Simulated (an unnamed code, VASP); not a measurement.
# Cross-check of CrSBr between VASP and the unnamed code, part 2 of 3

One calculation is typed for both programs; each brings its own data sets and cutoff. How far apart do they land?

VASP 6.6.1 and the unnamed code.

So far. Step 2 (unnamed code: single point, PBEsol, DFT+U): The run ends at a pressure of 0.05 GPa, with forces up to 0.13 eV/Å.

**3. VASP: single point, PBEsol, DFT+U**

Level of this step: PBEsol, DFT+U (Cr d 3.7 eV), spin-polarised from a ferromagnetic start; plane waves and PAW (Br, Cr_pv, S) (VASP).

The same cell, functional, mesh and smearing now go to VASP, with its own data sets and cutoff.

Lines of VASP's logs that name or quote its potential files are left out.

File INCAR:

```
SYSTEM = CrSBr
PREC = Accurate
ENCUT = 400
EDIFF = 1E-05
NELM = 100
ISMEAR = 0
SIGMA = 0.05
LREAL = .FALSE.
ALGO = Normal
GGA = PS
NBANDS = 34
ISPIN = 2
MAGMOM = 0 0 3 3 0 0
LDAU = .TRUE.
LDAUTYPE = 2
LDAUL = -1 2 -1
LDAUU = 0 3.7 0
LDAUJ = 0 0 0
LDAUPRINT = 1
LASPH = .TRUE.
LMAXMIX = 4
LORBIT = 11
LWAVE = .FALSE.
LCHARG = .FALSE.
KPAR = 4
```

File POSCAR:

```
CrSBr
1.0
    3.5404561400      0.0000000000      0.0000000000
    0.0000000000      4.7554718500      0.0000000000
    0.0000000000      0.0000000000      8.3940423500
Br Cr S
2 2 2
Direct
    0.5000000000      0.5000000000      0.3340421400
    0.0000000000      0.0000000000      0.6659578600
    0.0000000000      0.5000000000      0.1212566000
    0.5000000000      0.0000000000      0.8787434000
    0.0000000000      0.0000000000      0.0704985700
    0.5000000000      0.5000000000      0.9295014300
```

File KPOINTS:

```
Automatic mesh
0
Gamma
6 6 4
0 0 0
```

The projector-augmented-wave data sets are Br, Cr_pv and S (PBE family, release 64).

Launch:

```console
> mpirun -np 4 vasp_std
```

Numbers of over 12 decimals in the logs are rounded to 6 here.

What it wrote:

```text
[banner, memory and clock lines left out]
running    4 mpi-ranks, on    1 nodes
 distrk:  each k-point on    1 cores,    4 groups
 distr:  one band on    1 cores,    1 groups

 POSCAR found type information on POSCAR BrCrS
 POSCAR found :  3 types and       6 ions
|                                                                             |
|               ----> ADVICE to this user running VASP <----                  |
|                                                                             |
|     You enforced a specific xc type in the INCAR file but a different       |
|     [... a line on the potential file left out ...]
|     I HOPE YOU KNOW WHAT YOU ARE DOING!                                     |
|                                                                             |

 LDA part: xc-table for (Slater+PW92), standard interpolation
 POSCAR, INCAR and KPOINTS ok, starting setup
 FFT: planning ... GRIDC
 FFT: planning ... GRID_SOFT
 FFT: planning ... GRID
 WAVECAR not read
 entering main loop
       N       E                     dE             d eps       ncg     rms          rms(c)
DAV:   1     0.408316940989E+03    0.40832E+03   -0.22220E+04  7376   0.112E+03
DAV:   2     0.941249106439E+00   -0.40738E+03   -0.39185E+03  7486   0.321E+02
DAV:   3    -0.331809690501E+02   -0.34122E+02   -0.33601E+02  7826   0.943E+01
DAV:   4    -0.340304940295E+02   -0.84952E+00   -0.84757E+00  7746   0.150E+01
DAV:   5    -0.340524063675E+02   -0.21912E-01   -0.21907E-01  9014   0.233E+00    0.196E+01
DAV:   6    -0.334946829873E+02    0.55772E+00   -0.45296E+01  7702   0.510E+01    0.184E+01
DAV:   7    -0.326599612564E+02    0.83472E+00   -0.99276E+00  7532   0.324E+01    0.767E+00
DAV:   8    -0.327897196587E+02   -0.12976E+00   -0.90409E-01  6876   0.430E+00    0.404E+00
DAV:   9    -0.327979747088E+02   -0.82551E-02   -0.13911E-01  8278   0.366E+00    0.948E-01
DAV:  10    -0.328034825359E+02   -0.55078E-02   -0.36461E-02  7318   0.124E+00    0.355E-01
DAV:  11    -0.328044242084E+02   -0.94167E-03   -0.18992E-03  8880   0.269E-01    0.185E-01
DAV:  12    -0.328046223704E+02   -0.19816E-03   -0.44545E-04  8212   0.165E-01    0.930E-02
DAV:  13    -0.328046710311E+02   -0.48661E-04   -0.14820E-04  8402   0.862E-02    0.408E-02
DAV:  14    -0.328046889951E+02   -0.17964E-04   -0.30784E-05  5780   0.397E-02    0.201E-02
DAV:  15    -0.328046941385E+02   -0.51434E-05   -0.77842E-06  3926   0.153E-02
   1 F= -.32804694E+02 E0= -.32804694E+02  d E =-.107117E-16  mag=     6.0000
```

From OUTCAR (step 3):

```text
ion  position               nearest neighbor table
   1  0.500  0.500  0.334-   3 2.51   3 2.51
   2  0.000  0.000  0.666-   4 2.51   4 2.51
   3  0.000  0.500  0.121-   6 2.39   6 2.39   5 2.42   5 2.42   1 2.51   1 2.51
   4  0.500  0.000  0.879-   5 2.39   5 2.39   6 2.42   6 2.42   2 2.51   2 2.51
   5  0.000  0.000  0.070-   4 2.39   4 2.39   3 2.42   3 2.42
   6  0.500  0.500  0.930-   3 2.39   3 2.39   4 2.42   4 2.42

  LATTYP: Found a simple orthorhombic cell.
 ALAT       =     3.5404561400
 B/A-ratio  =     1.3431805570
 C/A-ratio  =     2.3708929070

 Subroutine GETGRP returns: Found  8 space group operations
 (whereof  4 operations were pure point group operations)

The static configuration has the point symmetry C_2v.
 The point group associated with its full space group is D_2h.

 Found     48 irreducible k-points:

   k-points           NKPTS =     48   k-points in BZ     NKDIM =     48   number of bands    NBANDS=     34

   dimension x,y,z NGX =    24 NGY =   32 NGZ =   56
   dimension x,y,z NGXF=    48 NGYF=   64 NGZF=  112

   ENCUT  =  400.0 eV  29.40 Ry    5.42 a.u.   5.77  7.75 13.69*2*pi/ulx,y,z

   NELECT =      50.0000    total number of electrons

 k-points in reciprocal lattice and weights: Automatic mesh
   0.00000000  0.00000000  0.00000000       0.007
   0.16666667  0.00000000  0.00000000       0.014
   0.33333333  0.00000000  0.00000000       0.014
   0.50000000  0.00000000  0.00000000       0.007
   0.00000000  0.16666667  0.00000000       0.014
   0.16666667  0.16666667  0.00000000       0.028
   0.33333333  0.16666667  0.00000000       0.028
   0.50000000  0.16666667  0.00000000       0.014
   0.00000000  0.33333333  0.00000000       0.014
[...]
0.33333333  0.50000000  0.50000000       0.014
   0.50000000  0.50000000  0.50000000       0.007

atom =   3  type =  2  l = 2

 onsite density matrix

spin component  1

  0.9175  0.0000  0.0000  0.0000  0.0000
  0.0000  0.9135  0.0000  0.0000  0.0000
  0.0000  0.0000  0.7815  0.0000 -0.2322
  0.0000  0.0000  0.0000  0.4262  0.0000
  0.0000  0.0000 -0.2322  0.0000  0.5237

spin component  2

  0.0345  0.0000  0.0000  0.0000  0.0000
  0.0000  0.0355  0.0000  0.0000  0.0000
  0.0000  0.0000  0.0674  0.0000  0.0625
  0.0000  0.0000  0.0000  0.1912  0.0000
  0.0000  0.0000  0.0625  0.0000  0.1490

 occupancies and eigenvectors

  o =  0.0335  v =  0.0000  0.0000  0.0000  0.0000  0.0000  0.0000  0.0000 -0.8794  0.0000  0.4761      0.0000  0.0000  0.0000  0.0000  0.0000  0.0000  0.0000  0.0000  0.0000  0.0000
  o =  0.0345  v =  0.0000  0.0000  0.0000  0.0000  0.0000  1.0000  0.0000  0.0000  0.0000  0.0000      0.0000  0.0000  0.0000  0.0000  0.0000  0.0000  0.0000  0.0000  0.0000  0.0000
  o =  0.0355  v =  0.0000  0.0000  0.0000  0.0000  0.0000  0.0000  1.0000  0.0000  0.0000  0.0000      0.0000  0.0000  0.0000  0.0000  0.0000  0.0000  0.0000  0.0000  0.0000  0.0000
  o =  0.1828  v =  0.0000  0.0000  0.0000  0.0000  0.0000  0.0000  0.0000 -0.4761  0.0000 -0.8794      0.0000  0.0000  0.0000  0.0000  0.0000  0.0000  0.0000  0.0000  0.0000  0.0000
[...]
o =  0.0345  v =  0.0000  0.0000  0.0000  0.0000  0.0000  1.0000  0.0000  0.0000  0.0000  0.0000      0.0000  0.0000  0.0000  0.0000  0.0000  0.0000  0.0000  0.0000  0.0000  0.0000
  o =  0.0355  v =  0.0000  0.0000  0.0000  0.0000  0.0000  0.0000  1.0000  0.0000  0.0000  0.0000      0.0000  0.0000  0.0000  0.0000  0.0000  0.0000  0.0000  0.0000  0.0000  0.0000
  o =  0.1828  v =  0.0000  0.0000  0.0000  0.0000  0.0000  0.0000  0.0000 -0.4761  0.0000 -0.8794      0.0000  0.0000  0.0000  0.0000  0.0000  0.0000  0.0000  0.0000  0.0000  0.0000
  o =  0.1912  v =  0.0000  0.0000  0.0000  0.0000  0.0000  0.0000  0.0000  0.0000 -1.0000  0.0000      0.0000  0.0000  0.0000  0.0000  0.0000  0.0000  0.0000  0.0000  0.0000  0.0000
  o =  0.3871  v =  0.0000  0.0000 -0.5072  0.0000 -0.8618  0.0000  0.0000  0.0000  0.0000  0.0000      0.0000  0.0000  0.0000  0.0000  0.0000  0.0000  0.0000  0.0000  0.0000  0.0000
  o =  0.4262  v =  0.0000  0.0000  0.0000  1.0000  0.0000  0.0000  0.0000  0.0000  0.0000  0.0000      0.0000  0.0000  0.0000  0.0000  0.0000  0.0000  0.0000  0.0000  0.0000  0.0000
  o =  0.9135  v =  0.0000  1.0000  0.0000  0.0000  0.0000  0.0000  0.0000  0.0000  0.0000  0.0000      0.0000  0.0000  0.0000  0.0000  0.0000  0.0000  0.0000  0.0000  0.0000  0.0000
  o =  0.9175  v =  1.0000  0.0000  0.0000  0.0000  0.0000  0.0000  0.0000  0.0000  0.0000  0.0000      0.0000  0.0000  0.0000  0.0000  0.0000  0.0000  0.0000  0.0000  0.0000  0.0000
  o =  0.9182  v =  0.0000  0.0000 -0.8618  0.0000  0.5072  0.0000  0.0000  0.0000  0.0000  0.0000      0.0000  0.0000  0.0000  0.0000  0.0000  0.0000  0.0000  0.0000  0.0000  0.0000

 average (electrostatic) potential at core
       1 -62.3770       2 -62.3770       3 -73.5538       4 -73.5538       5 -88.3806
       6 -88.3806

 E-fermi :   2.7142

 spin component 1
 k-point     1 :       0.0000    0.0000    0.0000
  band No.  band energies     occupation
    ...
     24       1.0046      1.00000
     25       1.7592      1.00000
     26       1.8706      1.00000
     27       2.2377      1.00000
     28       2.4410      1.00000
     29       3.3479      0.00000
     30       3.3686      0.00000
     31       4.6624      0.00000
     32       4.8144      0.00000
     33       7.5519      0.00000
    ...

 k-point     2 :       0.1667    0.0000    0.0000
  band No.  band energies     occupation
    ...
     24       0.9073      1.00000
     25       1.6821      1.00000
     26       1.7398      1.00000
     27       1.8032      1.00000
     28       2.3733      1.00000
     29       3.3686      0.00000
     30       3.3994      0.00000
     31       4.2387      0.00000
     32       4.3615      0.00000
     33       8.3316      0.00000
    ...

 k-point     3 :       0.3333    0.0000    0.0000
  band No.  band energies     occupation
    ...
     24       0.8238      1.00000
     25       1.2033      1.00000
     26       1.2550      1.00000
     27       1.6071      1.00000
     28       2.1228      1.00000
     29       3.2716      0.00000
     30       3.3221      0.00000
     31       4.2703      0.00000
     32       4.4850      0.00000
     33       8.0819      0.00000
    ...

 k-point     4 :       0.5000    0.0000    0.0000
  band No.  band energies     occupation
    ...
     24       0.6587      1.00000
     25       1.0200      1.00000
     26       1.0200      1.00000
     27       1.6770      1.00000
     28       1.6770      1.00000
     29       3.2468      0.00000
     30       3.2468      0.00000
     31       4.6109      0.00000
     32       4.6109      0.00000
     33       7.9076      0.00000
    ...

 k-point     5 :       0.0000    0.1667    0.0000
  band No.  band energies     occupation
    ...
     24       0.9137      1.00000
     25       1.5672      1.00000
     26       1.6959      1.00000
     27       1.9216      1.00000
     28       2.1939      1.00000
     29       3.7184      0.00000
     30       4.3617      0.00000
     31       4.6968      0.00000
     32       4.8487      0.00000
     33       7.9149      0.00000
    ...

 k-point     6 :       0.1667    0.1667    0.0000
  band No.  band energies     occupation
    ...
     24       0.9250      1.00000
     25       1.4853      1.00000
     26       1.5344      1.00000
     27       1.8871      1.00000
     28       1.9684      1.00000
     29       3.7083      0.00000
     30       4.2731      0.00000
     31       4.3721      0.00000
     32       4.4535      0.00000
     33       8.4692      0.00000
    ...

  Total       -0.1363805      0.1324646      0.0893240      0.0000000      0.0000000      0.0000000
  in kB       -1.5461051      1.5017113      1.0126397      0.0000000      0.0000000      0.0000000
  external PRESSURE =       0.3227486 kB  Pullay stress =       0.0000000 kB

  energy-cutoff  :      400.00
  volume of cell :      141.33
      direct lattice vectors                 reciprocal lattice vectors
     3.540456140  0.000000000  0.000000000     0.282449481  0.000000000  0.000000000
     0.000000000  4.755471850  0.000000000     0.000000000  0.210284075  0.000000000
     0.000000000  0.000000000  8.394042350     0.000000000  0.000000000  0.119132113

 POSITION                                       TOTAL-FORCE (eV/Angst)
 -----------------------------------------------------------------------------------
      1.77023      2.37774      2.80396         0.000000      0.000000     -0.003968
      0.00000      0.00000      5.59008         0.000000      0.000000      0.003968
      0.00000      2.37774      1.01783         0.000000      0.000000      0.143284
      1.77023      0.00000      7.37621         0.000000      0.000000     -0.143284
      0.00000      0.00000      0.59177         0.000000      0.000000      0.117824
      1.77023      2.37774      7.80227         0.000000      0.000000     -0.117824
 -----------------------------------------------------------------------------------
    total drift:                                0.000000      0.000000      0.000000

  FREE ENERGIE OF THE ION-ELECTRON SYSTEM (eV)
  ---------------------------------------------------
  free  energy   TOTEN  =       -32.8046941385 eV

  energy  without entropy=      -32.8046941385  energy(sigma->0) =      -32.80469414

 total charge
# of ion       s       p       d       tot
------------------------------------------
    1        1.606   3.234   0.019   4.859
    2        1.606   3.234   0.019   4.859
    3        0.280   6.277   4.014  10.571
    4        0.280   6.277   4.014  10.571
    5        1.325   2.411   0.000   3.736
    6        1.325   2.411   0.000   3.736
--------------------------------------------------
tot          6.421  23.844   8.068  38.333

 magnetization (x)
# of ion       s       p       d       tot
------------------------------------------
    1       -0.001  -0.057   0.005  -0.053
    2       -0.001  -0.057   0.005  -0.053
    3        0.037   0.037   3.077   3.150
    4        0.037   0.037   3.077   3.150
    5       -0.013  -0.180   0.000  -0.193
    6       -0.013  -0.180   0.000  -0.193
--------------------------------------------------
tot          0.045  -0.399   6.162   5.808

[... 6 further parts left out ...]
```

The run ends at a pressure of 0.03 GPa, with forces up to 0.14 eV/Å.

**4. Comparison**

Known differences besides the PAW data sets themselves: U acts on the PAW sphere in VASP and on atomic orbitals in the unnamed code, so only states and trends compare; the data sets hold 54 valence electrons in the unnamed code (default PAW (the set named soft_2) files) and 50 in VASP; the cutoff is 420 eV in the unnamed code and 400 eV in VASP; the unnamed code makes its cores anew for this functional, VASP keeps those of its PBE data sets; site moments are counted in spheres of each program's own size. Total energies have different zeros and are not compared.

Both answers:

```
              quantity  unnamed  VASP  difference
        pressure (GPa)    0.05   0.03       +0.02
gap on the k mesh (eV)   0.463  0.806      -0.343
     total moment (μB)    6.00   6.00        0.00
    moment on Cr4 (μB)    2.96   3.15       -0.19
    moment on Cr3 (μB)    2.96   3.15       -0.19
     moment on S6 (μB)   -0.24  -0.19       -0.04
     moment on S5 (μB)   -0.24  -0.19       -0.04
    moment on Br1 (μB)   -0.07  -0.05       -0.02
    moment on Br2 (μB)   -0.07  -0.05       -0.02
```

Forces (eV/Å; atoms numbered as in POSCAR):

```csv
atom,"unnamed code x, y, z","VASP x, y, z"
Br1,"0.000, 0.000, -0.026","0.000, 0.000, -0.004"
Br2,"0.000, 0.000, 0.026","0.000, 0.000, 0.004"
Cr3,"0.000, 0.000, 0.134","0.000, 0.000, 0.143"
Cr4,"0.000, 0.000, -0.134","0.000, 0.000, -0.143"
S5,"0.000, 0.000, -0.016","0.000, 0.000, 0.118"
S6,"0.000, 0.000, 0.016","0.000, 0.000, -0.118"
```

The forces differ by 45 meV/Å r.m.s., which is 73.0 % of the r.m.s. force of 0.06 eV/Å (both taken over all components). The unnamed code's pressure holds a Pulay correction of 0.03 GPa; VASP's holds none.

(Continued in part 3 of 3.)

[Lines on the potential files, build, host, timing and source positions are cut from VASP's logs without a mark.]

[Logs are printed without paths, hosts, clocks, repeated set-up lines and the standing remarks that a program may print on its own settings, such as how far it seeks lower states.]

[Hosts, paths, dates, database ids (printed as entryN), source tags and the programs' standing remarks are cut or masked in the printed files.]
